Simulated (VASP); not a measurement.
# CsRb2ScCl6 (Fm-3m) in VASP: notebook, part 2 of 2

VASP 6.6.1. Earlier steps stand in the parts before.

## 3. Single point, r2SCAN (35.88 Å³/atom)

This run uses another cell than the first one, of 35.88 Å³/atom.

POSCAR

```
CsRb2ScCl6
1.0
    0.0000000000      5.6396879200      5.6396879200
    5.6396879200      0.0000000000      5.6396879200
    5.6396879200      5.6396879200      0.0000000000
Cs Rb Sc Cl
1 2 1 6
Direct
    0.5000000000      0.5000000000      0.5000000000
    0.7500000000      0.7500000000      0.7500000000
    0.2500000000      0.2500000000      0.2500000000
    0.0000000000      0.0000000000      0.0000000000
    0.7809316477      0.2190683523      0.2190683523
    0.2190683523      0.2190683523      0.7809316477
    0.2190683523      0.7809316477      0.7809316477
    0.2190683523      0.7809316477      0.2190683523
    0.7809316477      0.2190683523      0.7809316477
    0.7809316477      0.7809316477      0.2190683523
```

INCAR.step1

```
SYSTEM = CsRb2ScCl6
  PREC = Accurate
  ENCUT = 520
  ISMEAR = 0
  SIGMA = 0.02
  LREAL = .FALSE.
  LASPH = .TRUE.
  NELM = 100
  NBANDS = 51
  GGA = PE
  ALGO = Normal
  EDIFF = 1E-4
  LWAVE = .TRUE.
  LCHARG = .FALSE.
```

INCAR.step2

```
SYSTEM = CsRb2ScCl6
  PREC = Accurate
  ENCUT = 520
  EDIFF = 1E-6
  ISMEAR = 0
  SIGMA = 0.02
  LREAL = .FALSE.
  LASPH = .TRUE.
  NELM = 100
  ALGO = Normal
  ISIF = 2
  LWAVE = .FALSE.
  LCHARG = .TRUE.
  METAGGA = R2SCAN
  LMIXTAU = .TRUE.
  LELF = .TRUE.
  LVHAR = .TRUE.
  NBANDS = 51
  ISTART = 1
```

KPOINTS

```
Automatic mesh
0
G
  4 4 4
  0 0 0
```

Potentials or basis: VASP PAW PBE potentials, release 64 (Cs_sv, Rb_sv, Sc_sv, Cl).

Command:

```sh
> cat potpaw_PBE.64/Cs_sv/POTCAR potpaw_PBE.64/Rb_sv/POTCAR potpaw_PBE.64/Sc_sv/POTCAR potpaw_PBE.64/Cl/POTCAR > POTCAR
> cp INCAR.step1 INCAR
> mpirun -np 1 vasp_std > vasp.out
> cp INCAR.step2 INCAR
> mpirun -np 1 vasp_std > vasp.out
```

OUTCAR:

```text
SYSTEM = CsRb2ScCl6
   PREC = Accurate
   ENCUT = 520
   EDIFF = 1E-6
   ISMEAR = 0
   LREAL = .FALSE.
   LASPH = .TRUE.
   NELM = 100
   ISIF = 2
   METAGGA = R2SCAN
   ISTART = 1

 ion  position               nearest neighbor table
   1  0.500  0.500  0.500-
   2  0.750  0.750  0.750-   7 4.00   9 4.00  10 4.00   5 4.00   8 4.00  10 4.00   5 4.00   6 4.00
                             9 4.00   6 4.00   7 4.00   8 4.00   3 5.64   3 5.64   3 5.64   3 5.64
   3  0.250  0.250  0.250-   5 4.00   9 4.00  10 4.00   7 4.00   8 4.00  10 4.00   6 4.00   7 4.00
                             9 4.00   5 4.00   6 4.00   8 4.00   2 5.64   2 5.64   2 5.64   2 5.64
[... 638 lines left out ...]

 VOLUME and BASIS-vectors are now :
 -----------------------------------------------------------------------------
  energy-cutoff  :      520.00
  volume of cell :      358.75
      direct lattice vectors                 reciprocal lattice vectors
     0.000000000  5.639687920  5.639687920    -0.088657388  0.088657388  0.088657388
     5.639687920  0.000000000  5.639687920     0.088657388 -0.088657388  0.088657388
     5.639687920  5.639687920  0.000000000     0.088657388  0.088657388 -0.088657388

 POSITION                                       TOTAL-FORCE (eV/Angst)
 -----------------------------------------------------------------------------------
      5.63969      5.63969      5.63969         0.000000     -0.000000      0.000000
      8.45953      8.45953      8.45953         0.000000     -0.000000      0.000000
      2.81984      2.81984      2.81984         0.000000      0.000000      0.000000
      0.00000      0.00000      0.00000         0.000000      0.000000      0.000000
      2.47095      5.63969      5.63969         0.022410      0.000000      0.000000
      5.63969      5.63969      2.47095         0.000000      0.000000      0.022410
      8.80842      5.63969      5.63969        -0.022410      0.000000      0.000000
      5.63969      2.47095      5.63969         0.000000      0.022410      0.000000
      5.63969      8.80842      5.63969         0.000000     -0.022410      0.000000
      5.63969      5.63969      8.80842         0.000000      0.000000     -0.022410
 -----------------------------------------------------------------------------------
    total drift:                               -0.000000     -0.000000     -0.000000

  FREE ENERGIE OF THE ION-ELECTRON SYSTEM (eV)
  ---------------------------------------------------
  free  energy   TOTEN  =      -123.3042852986 eV

  energy  without entropy=     -123.3042852986  energy(sigma->0) =     -123.30428530
```

OUTCAR.step1:

```text
SYSTEM = CsRb2ScCl6
   PREC = Accurate
   ENCUT = 520
   ISMEAR = 0
   LREAL = .FALSE.
   LASPH = .TRUE.
[... 667 lines left out ...]
      5.63969      2.47095      5.63969        -0.000000      0.069799      0.000000
      5.63969      8.80842      5.63969        -0.000000     -0.069799      0.000000
      5.63969      5.63969      8.80842        -0.000000     -0.000000     -0.069799
 -----------------------------------------------------------------------------------
    total drift:                               -0.000000     -0.000000     -0.000000

  FREE ENERGIE OF THE ION-ELECTRON SYSTEM (eV)
  ---------------------------------------------------
  free  energy   TOTEN  =       -40.0484085587 eV

  energy  without entropy=      -40.0484085587  energy(sigma->0) =      -40.04840856
```

Wall time 8.3 min (1 thread of Oxide Virtual Turin-like, shared host); peak memory 0.59 GiB.

Results:

| Property | Result |
| --- | --- |
| Free energy | -123.3043 eV |
| Pressure | 0.6 GPa |
| Largest force | 0.022 eV/Å |
| Band gap on the k mesh | 4.71 eV (least direct gap 4.71 eV) |

Forces in eV/Å, atoms in the order of the input:
```
Cs   0.000  0.000  0.000
Rb   0.000  0.000  0.000
Rb   0.000  0.000  0.000
Sc   0.000  0.000  0.000
Cl   0.022  0.000  0.000
Cl   0.000  0.000  0.022
Cl  -0.022  0.000  0.000
Cl   0.000  0.022  0.000
Cl   0.000 -0.022  0.000
Cl   0.000  0.000 -0.022
```

Levels at points of the mesh, in eV from the valence-band top:
| k point | band 37 | band 38 | band 39 | band 40 | band 41 | band 42 | band 43 | band 44 |
| --- | --- | --- | --- | --- | --- | --- | --- | --- |
| (0.00, 0.00, 0.00) | -0.26 | 0.00 | 0.00 | 0.00 | 4.73 | 4.73 | 4.73 | 5.31 |
| (0.50, 0.00, 0.00) | -0.43 | -0.13 | -0.13 | -0.10 | 4.84 | 4.91 | 4.91 | 6.54 |
| (0.50, 0.50, 0.00) | -0.31 | -0.28 | -0.28 | -0.01 | 4.71 | 5.00 | 5.00 | 6.12 |

Caveat: the PAW data sets were made with another functional, which shifts forces and pressure a little; spin-orbit coupling is left out, which moves the levels of the heavy elements. A k mesh can miss the band edges.

## 4. Single point, r2SCAN

This run uses another cell than the first one, of 36.98 Å³/atom.

POSCAR

```
CsRb2ScCl6
1.0
    0.0000000000      5.6972397309      5.6972397309
    5.6972397309      0.0000000000      5.6972397309
    5.6972397309      5.6972397309      0.0000000000
Cs Rb Sc Cl
1 2 1 6
Direct
    0.5000000000      0.5000000000      0.5000000000
    0.7500000000      0.7500000000      0.7500000000
    0.2500000000      0.2500000000      0.2500000000
    0.0000000000      0.0000000000      0.0000000000
    0.7821333493      0.2178666507      0.2178666507
    0.2178666507      0.2178666507      0.7821333493
    0.2178666507      0.7821333493      0.7821333493
    0.2178666507      0.7821333493      0.2178666507
    0.7821333493      0.2178666507      0.7821333493
    0.7821333493      0.7821333493      0.2178666507
```

INCAR.step1

```
SYSTEM = CsRb2ScCl6
PREC = Accurate
ENCUT = 520
ISMEAR = 0
SIGMA = 0.02
LREAL = .FALSE.
LASPH = .TRUE.
NELM = 60
NBANDS = 51
GGA = PE
ALGO = Normal
EDIFF = 1E-4
LWAVE = .TRUE.
LCHARG = .FALSE.
```

INCAR.step2

```
SYSTEM = CsRb2ScCl6
PREC = Accurate
ENCUT = 520
EDIFF = 1E-6
ISMEAR = 0
SIGMA = 0.02
LREAL = .FALSE.
LASPH = .TRUE.
NELM = 60
ALGO = Normal
ISIF = 2
LWAVE = .FALSE.
LCHARG = .TRUE.
METAGGA = R2SCAN
LMIXTAU = .TRUE.
LELF = .TRUE.
LVHAR = .TRUE.
NBANDS = 51
ISTART = 1
```

KPOINTS is that of step 3.

Command:

```sh
> cat potpaw_PBE.64/Cs_sv/POTCAR potpaw_PBE.64/Rb_sv/POTCAR potpaw_PBE.64/Sc_sv/POTCAR potpaw_PBE.64/Cl/POTCAR > POTCAR
> cp INCAR.step1 INCAR
> mpirun -np 1 vasp_std > vasp.out
> cp INCAR.step2 INCAR
> mpirun -np 1 vasp_std > vasp.out
```

It took 9.7 min on 1 thread of Oxide Virtual Turin-like, shared host; peak memory 0.61 GiB.

It converged, with:

| Quantity | Value |
| --- | --- |
| Free energy | -123.3278 eV |
| Pressure | 0.0 GPa |
| Largest force | 0.024 eV/Å |
| Band gap on the k mesh | 4.67 eV (least direct gap 4.67 eV) |

Forces on the atoms (eV/Å):
```
Cs   0.000  0.000  0.000
Rb   0.000  0.000  0.000
Rb   0.000  0.000  0.000
Sc   0.000  0.000  0.000
Cl   0.024  0.000  0.000
Cl   0.000  0.000  0.024
Cl  -0.024  0.000  0.000
Cl   0.000  0.024  0.000
Cl   0.000 -0.024  0.000
Cl   0.000  0.000 -0.024
```

Levels at points of the mesh, in eV from the valence-band top:
```tsv
k point	band 36	band 37	band 38	band 39	band 40	band 41	band 42	band 43	band 44	band 45
(0.00, 0.00, 0.00)	-0.28	-0.28	0.00	0.00	0.00	4.69	4.69	4.69	5.24	6.14
(0.50, 0.00, 0.00)	-0.42	-0.42	-0.12	-0.12	-0.09	4.79	4.85	4.85	6.42	6.42
(0.50, 0.50, 0.00)	-0.30	-0.30	-0.28	-0.28	-0.01	4.67	4.93	4.93	6.01	6.15
```

Caveat: the PAW data sets were made with another functional, which shifts forces and pressure a little; spin-orbit coupling is left out, which moves the levels of the heavy elements.

## 5. Overview

```tsv
cell	gap on the mesh (eV)	pressure (GPa)	largest force (eV/Å)
a = 7.893 Å, angles 60.0°, 10 atoms, atomic positions A	4.75	1.3	0.02
a = 7.976 Å, angles 60.0°, 10 atoms, atomic positions B	4.71	0.6	0.02
a = 8.057 Å, angles 60.0°, 10 atoms, atomic positions C	4.67	0.0	0.02
```

Alike in all rows: task single point; level r2SCAN; potentials or basis VASP PAW PBE potentials, release 64 (Cs_sv, Rb_sv, Sc_sv, Cl); no spin polarisation; k mesh 4 × 4 × 4; cutoff (eV) 520; smearing gaussian 0.02 eV.

Caveats: the PAW data sets were made with another functional, which shifts forces and pressure a little; spin-orbit coupling is left out, which moves the levels of the heavy elements.

Absolute energies hang on the potentials; compare differences alone.
